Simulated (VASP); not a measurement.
# Mg3Zr (Fm-3m) in VASP: a series of runs

Runs on Mg3Zr. Level: r2SCAN. Tasks: single point.

Program: VASP 6.6.1. These are calculated values, not measurements. Logs are shortened: lines on timing, memory, paths and dates and some standing lists are left out, and cuts for length are marked.

### Step 1. The cell of the first run

The structure is cubic, space group Fm-3m (No. 225). The conventional cell has a = 7.192 Å, b = 7.192 Å, c = 7.192 Å, α = 90.00°, β = 90.00°, γ = 90.00°. Mg (site symmetry m-3m) has 8 Mg at 3.11 Å and 6 Zr at 3.60 Å within 4.1 Å. Within 4.1 Å of Mg (site symmetry -43m) lie 10 Mg at 3.11 to 3.60 Å and 4 Zr at 3.11 Å. Zr (site symmetry m-3m) has 14 Mg at 3.11 to 3.60 Å within 4.1 Å.

### Step 2. Single point, r2SCAN (strained)

Contents of POSCAR:

```
Mg3Zr
1.0
    0.0000000000      3.5961621116      3.5961621116
    3.5961621116      0.0000000000      3.5961621116
    3.5961621116      3.5961621116      0.0000000000
Mg Zr
3 1
Direct
    0.0000000000      0.0000000000      0.0000000000
    0.2500000000      0.2500000000      0.2500000000
    0.7500000000      0.7500000000      0.7500000000
    0.5000000000      0.5000000000      0.5000000000
```

Contents of INCAR.step1:

```
  PREC = Accurate
  ENCUT = 520
  ISMEAR = 0
  SIGMA = 0.1
  LREAL = F
  LASPH = T
  NELM = 100
  NBANDS = 17
  GGA = PE
  ALGO = Normal
  EDIFF = 1E-4
  LWAVE = T
  LCHARG = F
```

Contents of INCAR.step2:

```
  PREC = Accurate
  ENCUT = 520
  EDIFF = 1E-7
  ISMEAR = 0
  SIGMA = 0.1
  LREAL = F
  LASPH = T
  NELM = 100
  ALGO = Normal
  ISIF = 2
  LWAVE = F
  LCHARG = T
  METAGGA = R2SCAN
  LMIXTAU = T
  LELF = T
  LVHAR = T
  NBANDS = 17
  ISTART = 1
```

Contents of KPOINTS:

```
Automatic mesh
0
Gamma
  10 10 10
```

Potentials or basis: VASP PAW PBE potentials, release 64 (Mg, Zr_sv).

The run is started by

```console
cat potpaw_PBE.64/Mg/POTCAR potpaw_PBE.64/Zr_sv/POTCAR > POTCAR
cp INCAR.step1 INCAR
mpirun -np 1 vasp_std > vasp.out
cp INCAR.step2 INCAR
mpirun -np 1 vasp_std > vasp.out
```

OUTCAR:

```text
PREC = Accurate
   ENCUT = 520
   EDIFF = 1E-7
   ISMEAR = 0
   LREAL = F
   LASPH = T
   NELM = 100
   ISIF = 2
   METAGGA = R2SCAN
   ISTART = 1

 ion  position               nearest neighbor table
   1  0.000  0.000  0.000-   3 3.11   3 3.11   3 3.11   2 3.11   3 3.11   2 3.11   2 3.11   2 3.11
                             4 3.60   4 3.60   4 3.60   4 3.60   4 3.60   4 3.60
   2  0.250  0.250  0.250-   1 3.11   1 3.11   1 3.11   1 3.11   4 3.11   4 3.11   4 3.11   4 3.11
                             3 3.60   3 3.60   3 3.60   3 3.60   3 3.60   3 3.60
   3  0.750  0.750  0.750-   4 3.11   4 3.11   4 3.11   1 3.11   4 3.11   1 3.11   1 3.11   1 3.11
                             2 3.60   2 3.60   2 3.60   2 3.60   2 3.60   2 3.60
   4  0.500  0.500  0.500-   2 3.11   2 3.11   2 3.11   2 3.11   3 3.11   3 3.11   3 3.11   3 3.11
                             1 3.60   1 3.60   1 3.60   1 3.60   1 3.60   1 3.60

  LATTYP: Found a face centered cubic cell.
 ALAT       =     7.1923242232

  Lattice vectors:

 A1 = (   0.0000000000,   3.5961621116,   3.5961621116)
 A2 = (   3.5961621116,   0.0000000000,   3.5961621116)
 A3 = (   3.5961621116,   3.5961621116,   0.0000000000)

Analysis of symmetry for initial positions (statically):
=====================================================================
 Subroutine PRICEL returns:
 Original cell was already a primitive cell.

 Routine SETGRP: Setting up the symmetry group for a
 face centered cubic supercell.

 Subroutine GETGRP returns: Found 48 space group operations
 (whereof 48 operations were pure point group operations)
 out of a pool of 48 trial point group operations.

The static configuration has the point symmetry O_h .

Analysis of symmetry for dynamics (positions and initial velocities):
=====================================================================
 Subroutine PRICEL returns:
 Original cell was already a primitive cell.

 Routine SETGRP: Setting up the symmetry group for a
 face centered cubic supercell.

 Subroutine GETGRP returns: Found 48 space group operations
 (whereof 48 operations were pure point group operations)
 out of a pool of 48 trial point group operations.

The dynamic configuration has the point symmetry O_h .

 Subroutine INISYM returns: Found 48 space group operations
 (whereof 48 operations are pure point group operations),
 and found     1 'primitive' translations

----------------------------------------------------------------------------------------

                                     Primitive cell

  volume of cell :      93.0139

  direct lattice vectors                    reciprocal lattice vectors
     0.000000000  3.596162112  3.596162112    -0.139037114  0.139037114  0.139037114
     3.596162112  0.000000000  3.596162112     0.139037114 -0.139037114  0.139037114
     3.596162112  3.596162112  0.000000000     0.139037114  0.139037114 -0.139037114

  length of vectors
     5.085741231  5.085741231  5.085741231     0.240819345  0.240819345  0.240819345

  position of ions in fractional coordinates (direct lattice)
     0.000000000  0.000000000  0.000000000
     0.250000000  0.250000000  0.250000000
     0.750000000  0.750000000  0.750000000
     0.500000000  0.500000000  0.500000000

  ion indices of the primitive-cell ions
   primitive index   ion index
                 1           1
                 2           2
                 3           3
                 4           4

----------------------------------------------------------------------------------------

 KPOINTS: Automatic mesh

Automatic generation of k-mesh.
 Grid dimensions read from file:
 generate k-points for:   10   10   10

 Generating k-lattice:

  Cartesian coordinates                     Fractional coordinates (reciprocal lattice)
    -0.013903711  0.013903711  0.013903711     0.100000000  0.000000000  0.000000000
     0.013903711 -0.013903711  0.013903711     0.000000000  0.100000000  0.000000000
     0.013903711  0.013903711 -0.013903711     0.000000000  0.000000000  0.100000000

  Length of vectors
     0.024081934  0.024081934  0.024081934

  Shift w.r.t. Gamma in fractional coordinates (k-lattice)
     0.000000000  0.000000000  0.000000000

 Subroutine IBZKPT returns following result:
 ===========================================

 Found     47 irreducible k-points:

 Following reciprocal coordinates:
            Coordinates               Weight
  0.000000  0.000000  0.000000      1.000000
  0.100000  0.000000  0.000000      8.000000
  0.200000  0.000000  0.000000      8.000000
  0.300000  0.000000  0.000000      8.000000
  0.400000  0.000000  0.000000      8.000000
  0.500000  0.000000  0.000000      4.000000
[... 16 lines left out ...]
  0.300000  0.300000  0.000000      6.000000
  0.400000  0.300000  0.000000     24.000000
 [... further k-points ...]
   k-points           NKPTS =     47   k-points in BZ     NKDIM =     47   number of bands    NBANDS=     17
   number of dos      NEDOS =    301   number of ions     NIONS =      4
   total plane-waves  NPLWV =  64000
   dimension x,y,z NGX =    40 NGY =   40 NGZ =   40
   dimension x,y,z NGXF=    80 NGYF=   80 NGZF=   80
   ions per type =               3   1
   NGX,Y,Z   is equivalent  to a cutoff of  13.08, 13.08, 13.08 a.u.
   NGXF,Y,Z  is equivalent  to a cutoff of  26.15, 26.15, 26.15 a.u.
 SYSTEM =  unknown system
   PREC   = accura    normal or accurate (medium, high low for compatibility)
   ISTART =      1    job   : 0-new  1-cont  2-samecut
   ICHARG =      0    charge: 1-file 2-atom 10-const
   ISPIN  =      1    spin polarized calculation?
   LNONCOLLINEAR =      F non collinear calculations
   LSORBIT =      F    spin-orbit coupling
   LASPH  =      T    aspherical Exc in radial PAW
   ENCUT  =  520.0 eV  38.22 Ry    6.18 a.u.   9.46  9.46  9.46*2*pi/ulx,y,z
   NELM   =    100;   NELMIN=  2; NELMDL=  0     # of ELM steps
   EDIFF  = 0.1E-06   stopping-criterion for ELM
   LREAL  =      F    real-space projection
   EDIFFG = 0.1E-05   stopping-criterion for IOM
   NSW    =      0    number of steps for IOM
   IBRION =     -1    ionic relax: 0-MD 1-quasi-New 2-CG
   NFREE  =      0    steps in history (QN), initial steepest desc. (CG)
   ISIF   =      2    stress and relaxation
   ISYM   =      2    0-nonsym 1-usesym 2-fastsym
   POTIM  = 0.5000    time-step for ionic-motion
   TEBEG  =    0.0;   TEEND  =   0.0 temperature during run
   PSTRESS=    0.0 pullay stress
   NELECT =      18.0000    total number of electrons
   NUPDOWN=      -1.0000    fix difference up-down
   EMIN   =  10.00;   EMAX   =-10.00  energy-range for DOS
   EFERMI =   0.00;   METHOD = LEGACY
   ISMEAR =     0;   SIGMA  =   0.10  broadening in eV -4-tet -1-fermi 0-gaus
   EFERMI_NEDOS =   21; number of points for ismear=-14 and -15
   IALGO  =     38    algorithm
   IMIX   =      4    mixing-type and parameters
     AMIX     =   0.40;   BMIX     =  1.00
     AMIX_MAG =   1.60;   BMIX_MAG =  1.00
  volume/ion in A,a.u.               =      23.25       156.92
  Fermi-wavevector in a.u.,A,eV,Ry     =   0.946927  1.789432 12.199941  0.896670
  Thomas-Fermi vector in A             =   2.074971
   LORBIT       =      0    0 simple, 1 ext, 2 COOP (PROOUT), +10 PAW based schemes
   METAGGA = R2SCAN    functional components
   LHFCALC =     F    Hartree Fock is set to
   AEXX    =    0.0000 exact exchange contribution
   IVDW    =     0    specifies the selected vdW correction
   LEPSILON=     F    determine dielectric tensor
   LRPA    =     F    only Hartree local field effects (RPA)
 non-spin polarized calculation
 Gauss-broadening in eV      SIGMA  =   0.10
  energy-cutoff  :      520.00
  volume of cell :       93.01
 maximum number of plane-waves:      2533
 NGX is ok and might be reduce to    40
   NGX = 19   NGY = 19   NGZ = 19

 number of electron      18.0000000 magnetization

 Free energy of the ion-electron system (eV)
  ---------------------------------------------------
  ext. energy  EPLUGINS =         0.00000000
  ---------------------------------------------------
  free energy    TOTEN  =       -34.70111002 eV

  energy without entropy =      -34.68983215  energy(sigma->0) =      -34.69547109

 E-fermi :   4.1194     XC(G=0):  -9.7759

 val. band max:        4.1075609708   @ k =   0.5000   0.1000   0.0000
 cond. band min:       4.1313127177   @ k =  -0.3000   0.3000   0.0000
 fundamental gap:      0.0237517469
 Fermi energy:         4.1194068370

 k-point     1 :       0.0000    0.0000    0.0000
  band No.  band energies     occupation
      1     -47.1877      2.00000
      2     -24.5106      2.00000
      3     -24.5106      2.00000
      4     -24.5106      2.00000
      5      -2.8603      2.00000
      6       2.9518      2.00000
[... 9 lines left out ...]
     16       9.3095      0.00000
     17       9.4574      0.00000

 k-point     2 :       0.1000    0.0000    0.0000
  band No.  band energies     occupation
      1     -47.1877      2.00000
      2     -24.5113      2.00000
      3     -24.5107      2.00000
      4     -24.5107      2.00000
      5      -2.7592      2.00000
      6       2.7286      2.00000
[... 9 lines left out ...]
     16       8.9553      0.00000
     17       8.9553      0.00000

 k-point     3 :       0.2000    0.0000    0.0000
  band No.  band energies     occupation
      1     -47.1877      2.00000
      2     -24.5132      2.00000
      3     -24.5110      2.00000
      4     -24.5110      2.00000
      5      -2.4593      2.00000
      6       2.1309      2.00000
[... 392 lines left out ...]
 k-point    23 :       0.3000    0.3000    0.0000
  band No.  band energies     occupation
      1     -47.1876      2.00000
      2     -24.5153      2.00000
      3     -24.5124      2.00000
      4     -24.5124      2.00000
      5      -1.6857      2.00000
      6       2.0649      2.00000
[... 9 lines left out ...]
     16       9.4888      0.00000
     17       9.4888      0.00000

 k-point    24 :       0.4000    0.3000    0.0000
  band No.  band energies     occupation
      1     -47.1875      2.00000
      2     -24.5164      2.00000
      3     -24.5130      2.00000
      4     -24.5127      2.00000
      5      -1.2229      2.00000
      6       1.6116      2.00000
[... 9 lines left out ...]
     16       9.7833      0.00000
     17       9.9325      0.00000

 [... further k-points ...]

------------------------ aborting loop because EDIFF is reached ----------------------------------------

  FORCE on cell =-STRESS in cart. coord.  units (eV):
  Direction    XX          YY          ZZ          XY          YZ          ZX
  --------------------------------------------------------------------------------------
  -------------------------------------------------------------------------------------
  Total       -2.0311708     -2.0311708     -2.0311708      0.0000000      0.0000000     -0.0000000
  in kB      -34.9872056    -34.9872056    -34.9872056      0.0000000      0.0000000     -0.0000000
  external PRESSURE =     -34.9872056 kB  Pullay stress =       0.0000000 kB

 VOLUME and BASIS-vectors are now :
 -----------------------------------------------------------------------------
  energy-cutoff  :      520.00
  volume of cell :       93.01
      direct lattice vectors                 reciprocal lattice vectors
     0.000000000  3.596162112  3.596162112    -0.139037114  0.139037114  0.139037114
     3.596162112  0.000000000  3.596162112     0.139037114 -0.139037114  0.139037114
     3.596162112  3.596162112  0.000000000     0.139037114  0.139037114 -0.139037114

 POSITION                                       TOTAL-FORCE (eV/Angst)
 -----------------------------------------------------------------------------------
      0.00000      0.00000      0.00000        -0.000000     -0.000000      0.000000
      1.79808      1.79808      1.79808         0.000000     -0.000000     -0.000000
      5.39424      5.39424      5.39424         0.000000      0.000000      0.000000
      3.59616      3.59616      3.59616        -0.000000     -0.000000      0.000000
 -----------------------------------------------------------------------------------
    total drift:                               -0.000000     -0.000000      0.000000

  FREE ENERGIE OF THE ION-ELECTRON SYSTEM (eV)
  ---------------------------------------------------
  free  energy   TOTEN  =       -34.7011100245 eV

  energy  without entropy=      -34.6898321481  energy(sigma->0) =      -34.69547109
```

Run time: 4.6 min. Hardware: 1 thread of AMD EPYC 7R13 (Zen 3), shared host; peak memory 0.27 GiB.

Results:

```
Free energy            : -34.7011 eV
Pressure               : -3.5 GPa
Band gap on the k mesh : zero (bands 9 and 10 overlap by 0.81 eV)
```

Caveat: the cell differs from its parent crystal (strained); the cell stands under tension; the PAW data sets were made with another functional, which shifts forces and pressure a little.

(Continued in part 2 of 2.)

The gap in the log of VASP goes by the Fermi energy; the results here count the filled bands.